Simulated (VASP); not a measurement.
# CuI (Marshite): the band gap up a ladder of functionals, part 3 of 8

How does the gap of CuI (Marshite) depend on the functional? LASPH is on for some levels and off for others; the table marks which. The start is a cell from a database of measured crystal structures.

VASP 6.6.1, plane waves and PAW; the level of theory is named at each step.

Still holding for the runs below: Spin-orbit coupling is off here; with elements this heavy it splits and shifts levels by tenths of an eV or more.

So far, least gap on mesh and path (eV): step 2 (bands, level LDA, k 4×4×4) 0.978; step 3 (bands, level PBE, k 4×4×4) 1.14; step 4 (bands, level r2SCAN, k 4×4×4) 1.61.

The database entry behind the starting cell differs from later determinations by our own check (about 0.15 % long (mineral sample)), so it need not match the best structure at ambient conditions.

### Step 5. Bands with TB-mBJ, k 4×4×4

This step: TB-mBJ; plane waves and PAW (Cu, I) (VASP 6.6.1).

TB-mBJ is a local potential fitted to gaps: it costs far less than a hybrid but gives no energy.

Input file INCAR:

```
SYSTEM = CuI
PREC = Accurate
ENCUT = 400
EDIFF = 1E-06
NELM = 150
ISMEAR = 0
SIGMA = 0.02
LREAL = .FALSE.
ALGO = Normal
METAGGA = MBJ
LASPH = .TRUE.
NBANDS = 21
LORBIT = 11
LWAVE = .FALSE.
LCHARG = .FALSE.
KPAR = 4
```

Input file POSCAR:

```
CuI
1.0
    0.0000000000      3.0315000000      3.0315000000
    3.0315000000      0.0000000000      3.0315000000
    3.0315000000      3.0315000000      0.0000000000
Cu I
1 1
Direct
    0.2500000000      0.2500000000      0.2500000000
    0.0000000000      0.0000000000      0.0000000000
```

Input file KPOINTS:

```
Automatic mesh
0
Gamma
4 4 4
0 0 0
```

Input file KPOINTS_OPT:

```
Line mode
16
Line-mode
Reciprocal
  0.00000000   0.00000000   0.00000000 GAMMA
  0.50000000   0.00000000   0.50000000 X

  0.50000000   0.00000000   0.50000000 X
  0.50000000   0.25000000   0.75000000 W

  0.50000000   0.25000000   0.75000000 W
  0.37500000   0.37500000   0.75000000 K

  0.37500000   0.37500000   0.75000000 K
  0.00000000   0.00000000   0.00000000 GAMMA

  0.00000000   0.00000000   0.00000000 GAMMA
  0.50000000   0.50000000   0.50000000 L

  0.50000000   0.50000000   0.50000000 L
  0.62500000   0.25000000   0.62500000 U

  0.62500000   0.25000000   0.62500000 U
  0.50000000   0.25000000   0.75000000 W

  0.50000000   0.25000000   0.75000000 W
  0.50000000   0.50000000   0.50000000 L

  0.50000000   0.50000000   0.50000000 L
  0.37500000   0.37500000   0.75000000 K

  0.62500000   0.25000000   0.62500000 U
  0.50000000   0.00000000   0.50000000 X
```

Potentials, in the order of the species: Cu and I (PBE family, release 64).

Run with:

```console
$ mpirun -np 4 vasp_std
```

Numbers of over 12 decimals in the logs are rounded to 6 here.

Log:

```text
[... set-up lines as in an earlier step ...]
 entering main loop
       N       E                     dE             d eps       ncg     rms          rms(c)
DAV:   1     0.527103584256E+03    0.52710E+03   -0.60264E+03   336   0.737E+02
DAV:   2     0.437491068981E+03   -0.89613E+02   -0.79488E+02   356   0.180E+02
DAV:   3     0.430345361223E+03   -0.71457E+01   -0.69825E+01   412   0.549E+01
DAV:   4     0.430189059138E+03   -0.15630E+00   -0.15606E+00   396   0.715E+00
[...]
DAV:  57     0.433303275930E+03    0.30177E-05   -0.15650E-11   213   0.354E-05    0.436E-05
DAV:  58     0.433303278835E+03    0.29049E-05   -0.16570E-11   213   0.333E-05    0.340E-05
DAV:  59     0.433303278877E+03    0.42131E-07   -0.14039E-12   213   0.168E-05
   1 F= 0.43330328E+03 E0= 0.43330328E+03  d E =-.154447E-12
 Start KPOINTS_OPT (optional k-point list driver)
k-point batch [1-8\160]
       N       E                     dE             ncg
DAV:   1     0.115377816708E+04    0.22984E+03      346
DAV:   2     0.334857434447E+03   -0.81892E+03      366
DAV:   3     0.267417574692E+03   -0.67440E+02      376
DAV:   4     0.265732209271E+03   -0.16854E+01      411
DAV:   5     0.265677508554E+03   -0.54701E-01      417
DAV:   6     0.265674780222E+03   -0.27283E-02      443
DAV:   7     0.265674621933E+03   -0.15829E-03      457
DAV:   8     0.265674615346E+03   -0.65873E-05      339
DAV:   9     0.265674615028E+03   -0.31822E-06      278
[...]
k-point batch [153-160\160]
       N       E                     dE             ncg
DAV:   1     0.102089387587E+04   -0.35108E+04      341
DAV:   2     0.264786324094E+03   -0.75611E+03      354
DAV:   3     0.200582386585E+03   -0.64204E+02      446
DAV:   4     0.199335654149E+03   -0.12467E+01      422
DAV:   5     0.199298645382E+03   -0.37009E-01      457
DAV:   6     0.199296847920E+03   -0.17975E-02      449
DAV:   7     0.199296789304E+03   -0.58617E-04      458
DAV:   8     0.199296789159E+03   -0.14499E-06      307
```

Elapsed: 24 s, on 4 MPI ranks of Intel Xeon 6975P-C (Granite Rapids), shared host; peak memory 0.64 GiB.

Parts of OUTCAR (step 5):

```text
  Total      -63.6405975    -63.6405975    -63.6405975      0.0000000      0.0000000     -0.0000000
  in kB    -1829.9621931  -1829.9621931  -1829.9621931      0.0000000      0.0000000     -0.0000000
  external PRESSURE =   -1829.9621931 kB  Pullay stress =       0.0000000 kB

 POSITION                                       TOTAL-FORCE (eV/Angst)
 -----------------------------------------------------------------------------------
      1.51575      1.51575      1.51575        -0.000000     -0.000000     -0.000000
      0.00000      0.00000      0.00000         0.000000      0.000000      0.000000
 -----------------------------------------------------------------------------------
    total drift:                               -0.000675     -0.000675     -0.000675

  FREE ENERGIE OF THE ION-ELECTRON SYSTEM (eV)
  ---------------------------------------------------
  free  energy   TOTEN  =       433.3032788772 eV

  energy  without entropy=      433.3032788772  energy(sigma->0) =      433.30327888

[... 2 parts as in an earlier step ...]

[... 1 further part left out ...]
[key lines of the parts left out:]
E-fermi :   5.2128
```

This functional is a potential without an energy, so its energies, forces and stress mean nothing and are not read.

Electronic bands along the path, in eV, zero at the valence-band top; v1 is the highest filled band, c1 the lowest empty one:

```
          point     v4     v3     v2     v1    c1    c2    c3     c4
              Γ  -1.47   0.00   0.00   0.00  2.20  5.30  5.30   5.31
0.53 of the way  -1.42  -0.82  -0.77  -0.77  3.76  4.04  7.34   7.35
              X  -1.38  -1.38  -1.21  -1.21  3.23  3.46  9.86  10.39
0.53 of the way  -1.52  -1.38  -1.24  -1.03  3.93  4.11  8.05   8.17
              W  -1.54  -1.38  -1.27  -0.96  4.95  5.03  6.58   6.69
0.47 of the way  -1.49  -1.36  -1.24  -0.96  4.22  5.07  7.02   7.39
              K  -1.45  -1.36  -1.16  -0.99  3.64  5.05  7.89   8.11
0.53 of the way  -1.45  -0.97  -0.77  -0.26  3.79  5.34  5.97   6.01
              Γ  -1.47   0.00   0.00   0.00  2.20  5.30  5.30   5.31
0.47 of the way  -1.48  -0.91  -0.27  -0.27  3.12  5.78  5.78   5.82
              L  -1.45  -1.43  -0.58  -0.58  2.95  5.71  5.71   8.13
0.47 of the way  -1.46  -1.38  -0.90  -0.72  3.75  5.26  6.42   7.65
              U  -1.45  -1.36  -1.16  -0.99  3.64  5.05  7.89   8.11
0.47 of the way  -1.48  -1.36  -1.23  -0.96  4.10  5.07  7.15   7.52
              W  -1.54  -1.38  -1.27  -0.96  4.95  5.03  6.58   6.69
0.47 of the way  -1.47  -1.36  -1.04  -0.81  4.23  5.03  6.57   7.74
              L  -1.45  -1.43  -0.58  -0.58  2.95  5.71  5.71   8.13
0.47 of the way  -1.46  -1.38  -0.90  -0.72  3.75  5.26  6.42   7.65
              K  -1.45  -1.36  -1.16  -0.99  3.64  5.05  7.89   8.11
      jump to U  -1.45  -1.36  -1.16  -0.99  3.64  5.05  7.89   8.11
0.53 of the way  -1.42  -1.40  -1.17  -1.15  3.38  3.83  8.98   9.37
              X  -1.38  -1.38  -1.21  -1.21  3.23  3.46  9.86  10.39
```

Of the projections kept (Cu, I), the largest for each band there; the rest of the weight can lie on other orbitals:

| point | v4 | v3 | v2 | v1 | c1 | c2 | c3 | c4 |
| --- | --- | --- | --- | --- | --- | --- | --- | --- |
| Γ | Cu 0.99 | Cu 0.75 | Cu 0.75 | Cu 0.75 | Cu 0.55 | Cu 0.55 | Cu 0.55 | Cu 0.55 |
| X | Cu 0.98 | Cu 1.00 | Cu 0.95 | Cu 0.95 | Cu 0.60 | Cu 0.67 | I 0.72 | I 0.55 |
| W | Cu 0.97 | Cu 1.00 | Cu 0.99 | Cu 0.95 | I 0.64 | Cu 0.52 | Cu 0.51 | I 0.62 |
| K | Cu 0.99 | Cu 0.98 | Cu 0.97 | Cu 0.92 | Cu 0.62 | I 0.55 | I 0.70 | I 0.66 |
| Γ | Cu 0.99 | Cu 0.75 | Cu 0.75 | Cu 0.75 | Cu 0.55 | Cu 0.55 | Cu 0.55 | Cu 0.55 |
| L | Cu 1.00 | Cu 0.99 | Cu 0.83 | Cu 0.83 | Cu 0.63 | Cu 0.50 | Cu 0.50 | I 0.73 |

The gap is 2.20 eV, direct at Γ. Against LDA that is +1.22 eV; this run took 3 times the core time.

### Step 6. Bands with BLYP, k 4×4×4

This step: BLYP; plane waves and PAW (Cu, I) (VASP 6.6.1).

BLYP comes from molecular chemistry and underbinds dense solids.

Input file INCAR:

```
SYSTEM = CuI
PREC = Accurate
ENCUT = 400
EDIFF = 1E-06
NELM = 100
ISMEAR = 0
SIGMA = 0.02
LREAL = .FALSE.
ALGO = Normal
GGA = B5
ALDAX = 1
AGGAX = 1
AGGAC = 1
ALDAC = 0
NBANDS = 21
LORBIT = 11
LWAVE = .FALSE.
LCHARG = .FALSE.
KPAR = 4
```

POSCAR is that of step 5.

KPOINTS is that of step 5.

KPOINTS_OPT is that of step 5.

Run with:

```console
$ mpirun -np 4 vasp_std
```

Log:

```text
[banner, memory and clock lines left out]
running    4 mpi-ranks, on    1 nodes
[...]
[... a notice as in an earlier step ...]

 LDA part: xc-table for (Slater(with rela. corr.)+VWN5), standard interpolation
 POSCAR, INCAR and KPOINTS ok, starting setup
[...]
entering main loop
       N       E                     dE             d eps       ncg     rms          rms(c)
DAV:   1     0.970679786106E+02    0.97068E+02   -0.60111E+03   336   0.741E+02
DAV:   2     0.308872281702E+01   -0.93979E+02   -0.82934E+02   356   0.186E+02
DAV:   3    -0.456378897513E+01   -0.76525E+01   -0.75145E+01   404   0.573E+01
DAV:   4    -0.476606712778E+01   -0.20228E+00   -0.20202E+00   409   0.842E+00
[...]
DAV:  10    -0.456522132560E+01   -0.97476E-04   -0.28562E-04   414   0.102E-01    0.162E-02
DAV:  11    -0.456522298157E+01   -0.16560E-05   -0.16418E-05   481   0.748E-02    0.638E-03
DAV:  12    -0.456522319801E+01   -0.21645E-06   -0.37171E-06   422   0.322E-02
   1 F= -.45652232E+01 E0= -.45652232E+01  d E =-.526699E-24
 Start KPOINTS_OPT (optional k-point list driver)
k-point batch [1-8\160]
       N       E                     dE             ncg
DAV:   1     0.108952349629E+04    0.16559E+03      341
DAV:   2     0.280409226106E+03   -0.80911E+03      356
DAV:   3     0.213414091536E+03   -0.66995E+02      381
DAV:   4     0.211454802469E+03   -0.19593E+01      409
DAV:   5     0.211366342187E+03   -0.88460E-01      491
DAV:   6     0.211363860893E+03   -0.24813E-02      454
DAV:   7     0.211363821505E+03   -0.39389E-04      499
DAV:   8     0.211363821305E+03   -0.19965E-06      294
[...]
k-point batch [153-160\160]
       N       E                     dE             ncg
DAV:   1     0.944280916586E+03   -0.35874E+04      341
DAV:   2     0.204381890704E+03   -0.73990E+03      361
DAV:   3     0.138429713621E+03   -0.65952E+02      448
DAV:   4     0.136860730280E+03   -0.15690E+01      409
DAV:   5     0.136787226944E+03   -0.73503E-01      507
DAV:   6     0.136785961818E+03   -0.12651E-02      415
DAV:   7     0.136785913365E+03   -0.48453E-04      513
DAV:   8     0.136785913184E+03   -0.18078E-06      345
```

Wall time 10 s (4 MPI ranks); peak memory 0.58 GiB.

OUTCAR, selected parts (step 6):

```text
  Total        1.2747652      1.2747652      1.2747652     -0.0000000      0.0000000      0.0000000
  in kB       36.6554089     36.6554089     36.6554089     -0.0000000      0.0000000      0.0000000
  external PRESSURE =      36.6554089 kB  Pullay stress =       0.0000000 kB

 POSITION                                       TOTAL-FORCE (eV/Angst)
 -----------------------------------------------------------------------------------
      1.51575      1.51575      1.51575        -0.000000      0.000000      0.000000
      0.00000      0.00000      0.00000         0.000000     -0.000000     -0.000000
 -----------------------------------------------------------------------------------
    total drift:                               -0.000002     -0.000002     -0.000002

  FREE ENERGIE OF THE ION-ELECTRON SYSTEM (eV)
  ---------------------------------------------------
  free  energy   TOTEN  =        -4.5652231980 eV

  energy  without entropy=       -4.5652231980  energy(sigma->0) =       -4.56522320

[... 2 parts as in an earlier step ...]

[... 1 further part left out ...]
[key lines of the parts left out:]
E-fermi :   4.9403
```

At this level the cell is under a pressure of 3.7 GPa, so at these settings it is away from equilibrium.

The electronic bands at the labelled points (eV, zero at the valence-band top; v1 is the highest filled band, c1 the lowest empty one):

| point | v4 | v3 | v2 | v1 | c1 | c2 | c3 | c4 |
| --- | --- | --- | --- | --- | --- | --- | --- | --- |
| Γ | -1.88 | 0.00 | 0.00 | 0.00 | 1.21 | 4.97 | 4.97 | 4.97 |
| 0.53 of the way | -1.84 | -1.18 | -0.96 | -0.96 | 3.23 | 3.53 | 7.07 | 7.07 |
| X | -1.82 | -1.80 | -1.52 | -1.52 | 2.88 | 2.96 | 9.30 | 9.81 |
| 0.53 of the way | -1.90 | -1.80 | -1.59 | -1.36 | 3.63 | 3.64 | 7.76 | 7.84 |
| W | -1.91 | -1.80 | -1.64 | -1.28 | 4.49 | 4.81 | 6.13 | 6.53 |
| 0.47 of the way | -1.87 | -1.77 | -1.61 | -1.27 | 3.81 | 4.74 | 6.72 | 7.12 |
| K | -1.86 | -1.74 | -1.54 | -1.26 | 3.20 | 4.71 | 7.66 | 7.92 |
| 0.53 of the way | -1.86 | -1.30 | -0.99 | -0.34 | 3.03 | 5.02 | 5.63 | 5.75 |
| Γ | -1.88 | 0.00 | 0.00 | 0.00 | 1.21 | 4.97 | 4.97 | 4.97 |
| 0.47 of the way | -1.89 | -1.22 | -0.34 | -0.34 | 2.31 | 5.44 | 5.49 | 5.49 |
| L | -1.86 | -1.81 | -0.71 | -0.71 | 2.21 | 5.52 | 5.52 | 7.61 |
| 0.47 of the way | -1.87 | -1.77 | -1.19 | -0.91 | 3.13 | 5.01 | 6.24 | 7.33 |
| U | -1.86 | -1.74 | -1.54 | -1.26 | 3.20 | 4.71 | 7.66 | 7.92 |
| 0.47 of the way | -1.87 | -1.76 | -1.60 | -1.27 | 3.68 | 4.73 | 6.87 | 7.24 |
| W | -1.91 | -1.80 | -1.64 | -1.28 | 4.49 | 4.81 | 6.13 | 6.53 |
| 0.47 of the way | -1.87 | -1.75 | -1.36 | -1.04 | 3.63 | 4.81 | 6.29 | 7.64 |
| L | -1.86 | -1.81 | -0.71 | -0.71 | 2.21 | 5.52 | 5.52 | 7.61 |
| 0.47 of the way | -1.87 | -1.77 | -1.19 | -0.91 | 3.13 | 5.01 | 6.24 | 7.33 |
| K | -1.86 | -1.74 | -1.54 | -1.26 | 3.20 | 4.71 | 7.66 | 7.92 |
| jump to U | -1.86 | -1.74 | -1.54 | -1.26 | 3.20 | 4.71 | 7.66 | 7.92 |
| 0.53 of the way | -1.83 | -1.82 | -1.51 | -1.46 | 2.99 | 3.42 | 8.58 | 9.12 |
| X | -1.82 | -1.80 | -1.52 | -1.52 | 2.88 | 2.96 | 9.30 | 9.81 |

Of the projections kept (Cu, I), the largest for each band there; the rest of the weight can lie on other orbitals:

```csv
point,v4,v3,v2,v1,c1,c2,c3,c4
Γ,Cu 0.99,Cu 0.66,Cu 0.66,Cu 0.66,Cu 0.58,Cu 0.61,Cu 0.61,Cu 0.61
X,Cu 0.98,Cu 1.00,Cu 0.93,Cu 0.93,Cu 0.65,Cu 0.67,I 0.77,I 0.51
W,Cu 0.97,Cu 1.00,Cu 0.99,Cu 0.93,Cu 0.50,I 0.64,Cu 0.59,I 0.57
K,Cu 1.00,Cu 0.98,Cu 0.97,Cu 0.88,Cu 0.64,I 0.56,I 0.68,I 0.59
Γ,Cu 0.99,Cu 0.66,Cu 0.66,Cu 0.66,Cu 0.58,Cu 0.61,Cu 0.61,Cu 0.61
L,Cu 1.00,Cu 0.99,Cu 0.75,Cu 0.75,Cu 0.65,Cu 0.55,Cu 0.55,I 0.71
```

The gap is 1.21 eV, direct at Γ. Against LDA that is +0.23 eV; this run took 1.3 times the core time.

### Step 7. Starting orbitals for the hybrid with PBE, k 4×4×4

This step: PBE; plane waves and PAW (Cu, I) (VASP 6.6.1).

A hybrid converges badly from random orbitals, so a cheap semilocal run writes a WAVECAR on the same mesh first.

Input file INCAR:

```
SYSTEM = CuI
PREC = Accurate
ENCUT = 400
EDIFF = 1E-05
NELM = 100
ISMEAR = 0
SIGMA = 0.02
LREAL = .FALSE.
ALGO = Normal
GGA = PE
NBANDS = 15
LORBIT = 11
LWAVE = .TRUE.
LCHARG = .FALSE.
KPAR = 4
```

POSCAR is that of step 6.

KPOINTS is that of step 6.

Run with:

```console
$ mpirun -np 4 vasp_std
```

Log:

```text
[... set-up lines as in an earlier step ...]
 entering main loop
       N       E                     dE             d eps       ncg     rms          rms(c)
DAV:   1     0.874507150906E+02    0.87451E+02   -0.63532E+03   240   0.102E+03
DAV:   2    -0.690660728592E+00   -0.88141E+02   -0.81493E+02   254   0.219E+02
DAV:   3    -0.561035515057E+01   -0.49197E+01   -0.48391E+01   310   0.584E+01
DAV:   4    -0.573681019113E+01   -0.12646E+00   -0.12638E+00   332   0.879E+00
DAV:   5    -0.574246799676E+01   -0.56578E-02   -0.56576E-02   349   0.201E+00    0.498E+00
DAV:   6    -0.566483476995E+01    0.77633E-01   -0.27829E+00   275   0.454E+01    0.334E+00
DAV:   7    -0.552721889270E+01    0.13762E+00   -0.66210E-01   289   0.268E+01    0.164E+00
DAV:   8    -0.552919360162E+01   -0.19747E-02   -0.37735E-02   386   0.277E+00    0.423E-01
DAV:   9    -0.552700228947E+01    0.21913E-02   -0.92085E-03   310   0.287E+00    0.128E-01
DAV:  10    -0.552721222938E+01   -0.20994E-03   -0.67370E-04   268   0.164E-01    0.351E-02
DAV:  11    -0.552721857012E+01   -0.63407E-05   -0.15933E-04   317   0.350E-01    0.302E-02
DAV:  12    -0.552721656082E+01    0.20093E-05   -0.62421E-06   183   0.588E-02
   1 F= -.55272166E+01 E0= -.55272166E+01  d E =-.209155E-14
 writing wavefunctions
```

Elapsed: 1.8 s, on 4 MPI ranks; peak memory 0.54 GiB; 4.8 s of CPU time.

OUTCAR, selected parts (step 7):

```text
   k-points           NKPTS =      8   k-points in BZ     NKDIM =      8   number of bands    NBANDS=     15

   NELECT =      18.0000    total number of electrons

 E-fermi :   4.5463

 k-point     1 :       0.0000    0.0000    0.0000
  band No.  band energies     occupation
    ...
      5       2.5847      2.00000
      6       2.5847      2.00000
      7       4.4438      2.00000
      8       4.4438      2.00000
      9       4.4438      2.00000
     10       5.5813      0.00000
     11       9.3070      0.00000
     12       9.3070      0.00000
     13       9.3070      0.00000
     14      12.6184      0.00000
    ...

  Total        0.2670618      0.2670618      0.2670618     -0.0000000      0.0000000     -0.0000000
  in kB        7.6792640      7.6792640      7.6792640     -0.0000000      0.0000000     -0.0000000
  external PRESSURE =       7.6792640 kB  Pullay stress =       0.0000000 kB

 POSITION                                       TOTAL-FORCE (eV/Angst)
 -----------------------------------------------------------------------------------
      1.51575      1.51575      1.51575        -0.000000     -0.000000     -0.000000
      0.00000      0.00000      0.00000         0.000000      0.000000      0.000000
 -----------------------------------------------------------------------------------
    total drift:                                0.000004      0.000004      0.000005

  FREE ENERGIE OF THE ION-ELECTRON SYSTEM (eV)
  ---------------------------------------------------
  free  energy   TOTEN  =        -5.5272165608 eV

  energy  without entropy=       -5.5272165608  energy(sigma->0) =       -5.52721656

[... 8 parts as in an earlier step ...]

[... 8 further parts left out ...]
```

The gap is read on the k-mesh alone, so it is an upper bound where the band edges lie off the mesh.

A gap read on the k-mesh alone can miss the band edges.

This step gave:

```
bands                          : 15
free energy (TOTEN)            : -5.527 eV
Fermi energy                   : 4.546 eV
pressure                       : 0.7679 GPa
gap on the k-mesh              : 1.137 eV
least direct gap on the k-mesh : 1.137 eV
```

(Part 3 of 8 ends here.)

[Lines on the potential files, build, host, timing and source positions are cut from VASP's logs without a mark.]

[Logs are printed without paths, hosts, clocks, repeated set-up lines and the standing remarks that a program may print on its own settings, such as how far it seeks lower states.]

[Hosts, paths, dates, database ids (printed as entryN), source tags and the programs' standing remarks are cut or masked in the printed files.]

[A measured line is paired with the nearest computed mode of its activity, which favours agreement.]

[In band tables of VASP the shares of atoms and orbitals are scaled to a sum of 1 inside the atoms' spheres.]
